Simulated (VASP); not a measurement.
# CsBi2 (Fd-3m) in VASP: further runs

The runs below take CsBi2 through single point, relaxation of cell and atoms, with PBEsol.

All numbers are computed with VASP 6.6.1; they aren't measurements. Logs are shortened: lines on timing, memory, paths and dates and some standing lists are left out, and cuts for length are marked.

**1. The cell of the first run**

It takes space group Fd-3m (No. 227, cubic). Conventional cell: a = 9.646 Å, b = 9.646 Å, c = 9.646 Å, α = 90.00°, β = 90.00°, γ = 90.00°. Within 5.2 Å of Cs (site symmetry -43m) lie 12 Bi at 4.00 Å and 4 Cs at 4.18 Å. Bi (site symmetry -3m) has 6 Bi at 3.41 Å and 6 Cs at 4.00 Å within 4.5 Å.

**2. Single point, PBEsol**

Contents of INCAR:

```
PREC = Accurate
ENCUT = 500
EDIFF = 1E-6
ISMEAR = -1
SIGMA = 0.1
LREAL = False
LASPH = True
NELM = 120
ALGO = Normal
ISIF = 2
LWAVE = False
LCHARG = False
GGA = PS
NBANDS = 48
GGA_COMPAT = False
```

Contents of KPOINTS:

```
Automatic mesh
0
Gamma
  5 5 5
```

Contents of POSCAR:

```
CsBi2
1.0
    0.0000000000      4.8230755450      4.8230755450
    4.8230755450      0.0000000000      4.8230755450
    4.8230755450      4.8230755450      0.0000000000
Cs Bi
2 4
Direct
    1.0000000000      1.0000000000      1.0000000000
    0.2500000000      0.2500000000      0.2500000000
    0.1250000000      0.6250000000      0.6250000000
    0.6250000000      0.6250000000      0.6250000000
    0.6250000000      0.1250000000      0.6250000000
    0.6250000000      0.6250000000      0.1250000000
```

Potentials or basis: VASP PAW PBE potentials, release 64 (Cs_sv, Bi_d).

On the command line:

```
$ cat potpaw_PBE.64/Cs_sv/POTCAR potpaw_PBE.64/Bi_d/POTCAR > POTCAR
$ mpirun -np 1 vasp_std > vasp.out
```

OUTCAR:

```text
PREC = Accurate
   ENCUT = 500
   EDIFF = 1E-6
   ISMEAR = -1
   LREAL = False
   LASPH = True
   NELM = 120
   ISIF = 2
   GGA = PS

 ion  position               nearest neighbor table
   1  0.000  0.000  0.000-
   2  0.250  0.250  0.250-
   3  0.125  0.625  0.625-   4 3.41   6 3.41   5 3.41   4 3.41   5 3.41   6 3.41
   4  0.625  0.625  0.625-   3 3.41   5 3.41   6 3.41   6 3.41   5 3.41   3 3.41
   5  0.625  0.125  0.625-   4 3.41   6 3.41   3 3.41   4 3.41   6 3.41   3 3.41
   6  0.625  0.625  0.125-   4 3.41   3 3.41   4 3.41   5 3.41   5 3.41   3 3.41

  LATTYP: Found a face centered cubic cell.
 ALAT       =     9.6461510900

  Lattice vectors:

 A1 = (   0.0000000000,   4.8230755450,   4.8230755450)
 A2 = (   4.8230755450,   0.0000000000,   4.8230755450)
 A3 = (   4.8230755450,   4.8230755450,   0.0000000000)

Analysis of symmetry for initial positions (statically):
=====================================================================
 Subroutine PRICEL returns:
 Original cell was already a primitive cell.

 Routine SETGRP: Setting up the symmetry group for a
 face centered cubic supercell.

 Subroutine GETGRP returns: Found 48 space group operations
 (whereof 24 operations were pure point group operations)
 out of a pool of 48 trial point group operations.

The static configuration has the point symmetry T_d .
 The point group associated with its full space group is O_h .

Analysis of symmetry for dynamics (positions and initial velocities):
=====================================================================
 Subroutine PRICEL returns:
 Original cell was already a primitive cell.

 Routine SETGRP: Setting up the symmetry group for a
 face centered cubic supercell.

 Subroutine GETGRP returns: Found 48 space group operations
 (whereof 24 operations were pure point group operations)
 out of a pool of 48 trial point group operations.

The dynamic configuration has the point symmetry T_d .
 The point group associated with its full space group is O_h .

 Subroutine INISYM returns: Found 48 space group operations
 (whereof 24 operations are pure point group operations),
 and found     1 'primitive' translations

----------------------------------------------------------------------------------------

                                     Primitive cell

  volume of cell :     224.3893

  direct lattice vectors                    reciprocal lattice vectors
     0.000000000  4.823075545  4.823075545    -0.103668291  0.103668291  0.103668291
     4.823075545  0.000000000  4.823075545     0.103668291 -0.103668291  0.103668291
     4.823075545  4.823075545  0.000000000     0.103668291  0.103668291 -0.103668291

  length of vectors
     6.820858848  6.820858848  6.820858848     0.179558747  0.179558747  0.179558747

  position of ions in fractional coordinates (direct lattice)
     0.000000000  0.000000000  0.000000000
     0.250000000  0.250000000  0.250000000
     0.125000000  0.625000000  0.625000000
     0.625000000  0.625000000  0.625000000
     0.625000000  0.125000000  0.625000000
     0.625000000  0.625000000  0.125000000

  ion indices of the primitive-cell ions
   primitive index   ion index
                 1           1
                 2           2
                 3           3
                 4           4
                 5           5
                 6           6

----------------------------------------------------------------------------------------

 KPOINTS: Automatic mesh

Automatic generation of k-mesh.
 Grid dimensions read from file:
 generate k-points for:    5    5    5

 Generating k-lattice:

  Cartesian coordinates                     Fractional coordinates (reciprocal lattice)
    -0.020733658  0.020733658  0.020733658     0.200000000  0.000000000  0.000000000
     0.020733658 -0.020733658  0.020733658     0.000000000  0.200000000  0.000000000
     0.020733658  0.020733658 -0.020733658     0.000000000  0.000000000  0.200000000

  Length of vectors
     0.035911749  0.035911749  0.035911749

  Shift w.r.t. Gamma in fractional coordinates (k-lattice)
     0.000000000  0.000000000  0.000000000

 Subroutine IBZKPT returns following result:
 ===========================================

 Found     10 irreducible k-points:

 Following reciprocal coordinates:
            Coordinates               Weight
  0.000000  0.000000  0.000000      1.000000
  0.200000  0.000000  0.000000      8.000000
  0.400000  0.000000  0.000000      8.000000
  0.200000  0.200000  0.000000      6.000000
  0.400000  0.200000  0.000000     24.000000
 -0.400000  0.200000  0.000000     24.000000
 -0.200000  0.200000  0.000000     12.000000
  0.400000  0.400000  0.000000      6.000000
 -0.400000  0.400000  0.000000     12.000000
 -0.400000  0.400000  0.200000     24.000000
   k-points           NKPTS =     10   k-points in BZ     NKDIM =     10   number of bands    NBANDS=     48
   number of dos      NEDOS =    301   number of ions     NIONS =      6
   total plane-waves  NPLWV = 125000
   dimension x,y,z NGX =    50 NGY =   50 NGZ =   50
   dimension x,y,z NGXF=   100 NGYF=  100 NGZF=  100
   ions per type =               2   4
   NGX,Y,Z   is equivalent  to a cutoff of  12.19, 12.19, 12.19 a.u.
   NGXF,Y,Z  is equivalent  to a cutoff of  24.37, 24.37, 24.37 a.u.
 SYSTEM =  unknown system
   PREC   = accura    normal or accurate (medium, high low for compatibility)
   ISTART =      0    job   : 0-new  1-cont  2-samecut
   ICHARG =      2    charge: 1-file 2-atom 10-const
   ISPIN  =      1    spin polarized calculation?
   LNONCOLLINEAR =      F non collinear calculations
   LSORBIT =      F    spin-orbit coupling
   LASPH  =      T    aspherical Exc in radial PAW
   ENCUT  =  500.0 eV  36.75 Ry    6.06 a.u.  12.44 12.44 12.44*2*pi/ulx,y,z
   NELM   =    120;   NELMIN=  2; NELMDL= -5     # of ELM steps
   EDIFF  = 0.1E-05   stopping-criterion for ELM
   LREAL  =      F    real-space projection
   EDIFFG = 0.1E-04   stopping-criterion for IOM
   NSW    =      0    number of steps for IOM
   IBRION =     -1    ionic relax: 0-MD 1-quasi-New 2-CG
   NFREE  =      0    steps in history (QN), initial steepest desc. (CG)
   ISIF   =      2    stress and relaxation
   ISYM   =      2    0-nonsym 1-usesym 2-fastsym
   POTIM  = 0.5000    time-step for ionic-motion
   TEBEG  =    0.0;   TEEND  =   0.0 temperature during run
   PSTRESS=    0.0 pullay stress
   NELECT =      78.0000    total number of electrons
   NUPDOWN=      -1.0000    fix difference up-down
   EMIN   =  10.00;   EMAX   =-10.00  energy-range for DOS
   EFERMI =   0.00;   METHOD = LEGACY
   ISMEAR =    -1;   SIGMA  =   0.10  broadening in eV -4-tet -1-fermi 0-gaus
   EFERMI_NEDOS =   21; number of points for ismear=-14 and -15
   IALGO  =     38    algorithm
   IMIX   =      4    mixing-type and parameters
     AMIX     =   0.40;   BMIX     =  1.00
     AMIX_MAG =   1.60;   BMIX_MAG =  1.00
  volume/ion in A,a.u.               =      37.40       252.38
  Fermi-wavevector in a.u.,A,eV,Ry     =   1.151080  2.175226 18.027528  1.324986
  Thomas-Fermi vector in A             =   2.287740
   LORBIT       =      0    0 simple, 1 ext, 2 COOP (PROOUT), +10 PAW based schemes
   GGA     = PS    functional components
   LHFCALC =     F    Hartree Fock is set to
   AEXX    =    0.0000 exact exchange contribution
   IVDW    =     0    specifies the selected vdW correction
   LEPSILON=     F    determine dielectric tensor
   LRPA    =     F    only Hartree local field effects (RPA)
 non-spin polarized calculation
  energy-cutoff  :      500.00
  volume of cell :      224.39
 maximum number of plane-waves:      5769
 NGX is ok and might be reduce to    50
   NGX = 25   NGY = 25   NGZ = 25

 number of electron      77.9999990 magnetization

 Free energy of the ion-electron system (eV)
  ---------------------------------------------------
  ext. energy  EPLUGINS =         0.00000000
  ---------------------------------------------------
  free energy    TOTEN  =       -21.01397058 eV

  energy without entropy =      -20.81004491  energy(sigma->0) =      -20.91200774

 E-fermi :   5.0694     XC(G=0):  -9.4133

 val. band max:        5.0572947240   @ k =  -0.2000   0.2000   0.0000
 cond. band min:       5.0934402155   @ k =   0.4000   0.2000   0.0000
 fundamental gap:      0.0361454914
 Fermi energy:         5.0693591168

 k-point     1 :       0.0000    0.0000    0.0000
  band No.  band energies     occupation
      1     -17.6773      2.00000
      2     -17.6014      2.00000
      3     -17.6014      2.00000
      4     -17.6014      2.00000
      5     -17.5893      2.00000
      6     -17.5893      2.00000
[... 40 lines left out ...]
     47       8.9663      0.00000
     48       8.9663      0.00000

 k-point     2 :       0.2000    0.0000    0.0000
  band No.  band energies     occupation
      1     -17.6641      2.00000
      2     -17.5963      2.00000
      3     -17.5955      2.00000
      4     -17.5955      2.00000
      5     -17.5753      2.00000
      6     -17.5753      2.00000
[... 40 lines left out ...]
     47       8.9896      0.00000
     48       8.9896      0.00000

 k-point     3 :       0.4000    0.0000    0.0000
  band No.  band energies     occupation
      1     -17.6434      2.00000
      2     -17.5924      2.00000
      3     -17.5924      2.00000
      4     -17.5716      2.00000
      5     -17.5286      2.00000
      6     -17.5286      2.00000
[... 40 lines left out ...]
     47       8.8885      0.00000
     48       8.8885      0.00000

 k-point     4 :       0.2000    0.2000    0.0000
  band No.  band energies     occupation
      1     -17.6588      2.00000
      2     -17.6007      2.00000
      3     -17.5852      2.00000
      4     -17.5844      2.00000
      5     -17.5844      2.00000
      6     -17.5689      2.00000
[... 40 lines left out ...]
     47       9.0403      0.00000
     48       9.0403      0.00000

 k-point     5 :       0.4000    0.2000    0.0000
  band No.  band energies     occupation
      1     -17.6361      2.00000
      2     -17.5932      2.00000
      3     -17.5836      2.00000
      4     -17.5762      2.00000
      5     -17.5486      2.00000
      6     -17.5286      2.00000
[... 40 lines left out ...]
     47       8.6430      0.00000
     48       8.8628      0.00000

 k-point     6 :      -0.4000    0.2000    0.0000
  band No.  band energies     occupation
      1     -17.6278      2.00000
      2     -17.5879      2.00000
      3     -17.5738      2.00000
      4     -17.5641      2.00000
      5     -17.5482      2.00000
      6     -17.5266      2.00000
[... 40 lines left out ...]
     47       8.8290      0.00000
     48       8.9314      0.00000

 k-point     7 :      -0.2000    0.2000    0.0000
  band No.  band energies     occupation
      1     -17.6456      2.00000
      2     -17.5920      2.00000
      3     -17.5899      2.00000
      4     -17.5757      2.00000
      5     -17.5736      2.00000
      6     -17.5378      2.00000
[... 40 lines left out ...]
     47       8.6901      0.00000
     48       9.0252      0.00000

 k-point     8 :       0.4000    0.4000    0.0000
  band No.  band energies     occupation
      1     -17.6198      2.00000
      2     -17.6020      2.00000
      3     -17.5674      2.00000
      4     -17.5425      2.00000
      5     -17.5425      2.00000
      6     -17.5202      2.00000
[... 40 lines left out ...]
     47       8.6640      0.00000
     48       8.8633      0.00000

 k-point     9 :      -0.4000    0.4000    0.0000
  band No.  band energies     occupation
      1     -17.6103      2.00000
      2     -17.5906      2.00000
      3     -17.5624      2.00000
      4     -17.5592      2.00000
      5     -17.5367      2.00000
      6     -17.5206      2.00000
[... 40 lines left out ...]
     47       8.5579      0.00000
     48       9.0555      0.00000

 k-point    10 :      -0.4000    0.4000    0.2000
  band No.  band energies     occupation
      1     -17.6120      2.00000
      2     -17.5886      2.00000
      3     -17.5799      2.00000
      4     -17.5518      2.00000
      5     -17.5415      2.00000
      6     -17.5354      2.00000
[... 40 lines left out ...]
     47       8.8451      0.00000
     48       8.9332      0.00000

------------------------ aborting loop because EDIFF is reached ----------------------------------------

  FORCE on cell =-STRESS in cart. coord.  units (eV):
  Direction    XX          YY          ZZ          XY          YZ          ZX
  --------------------------------------------------------------------------------------
  -------------------------------------------------------------------------------------
  Total        0.0197335      0.0197335      0.0197335      0.0000000      0.0000000     -0.0000000
  in kB        0.1409002      0.1409002      0.1409002      0.0000000      0.0000000     -0.0000000
  external PRESSURE =       0.1409002 kB  Pullay stress =       0.0000000 kB

 VOLUME and BASIS-vectors are now :
 -----------------------------------------------------------------------------
  energy-cutoff  :      500.00
  volume of cell :      224.39
      direct lattice vectors                 reciprocal lattice vectors
     0.000000000  4.823075545  4.823075545    -0.103668291  0.103668291  0.103668291
     4.823075545  0.000000000  4.823075545     0.103668291 -0.103668291  0.103668291
     4.823075545  4.823075545  0.000000000     0.103668291  0.103668291 -0.103668291

 POSITION                                       TOTAL-FORCE (eV/Angst)
 -----------------------------------------------------------------------------------
      0.00000      0.00000      0.00000        -0.000000     -0.000000     -0.000000
      2.41154      2.41154      2.41154         0.000000      0.000000      0.000000
      6.02884      3.61731      3.61731        -0.000000      0.000000     -0.000000
      6.02884      6.02884      6.02884        -0.000000      0.000000     -0.000000
      3.61731      6.02884      3.61731        -0.000000      0.000000     -0.000000
      3.61731      3.61731      6.02884        -0.000000      0.000000     -0.000000
 -----------------------------------------------------------------------------------
    total drift:                               -0.000000     -0.000000      0.000000

  FREE ENERGIE OF THE ION-ELECTRON SYSTEM (eV)
  ---------------------------------------------------
  free  energy   TOTEN  =       -21.0139705750 eV

  energy  without entropy=      -20.8100449091  energy(sigma->0) =      -20.91200774
```

It took 1.9 min on 1 thread of Intel Xeon Platinum 8259CL at 2.50GHz (Skylake/Cascade Lake), shared host; peak memory 0.37 GiB.

What came out:

| Item | Value |
| --- | --- |
| Free energy | -21.0140 eV |
| Pressure | 0.0 GPa |
| Band gap on the k mesh | zero (bands 39 and 40 overlap by 1.88 eV) |

Caveat: the PAW data sets were made with another functional, which shifts forces and pressure a little; spin-orbit coupling is left out, which moves the levels of the heavy elements.

(Continued in part 2 of 2.)

The gap in the log of VASP goes by the Fermi energy; the results here count the filled bands.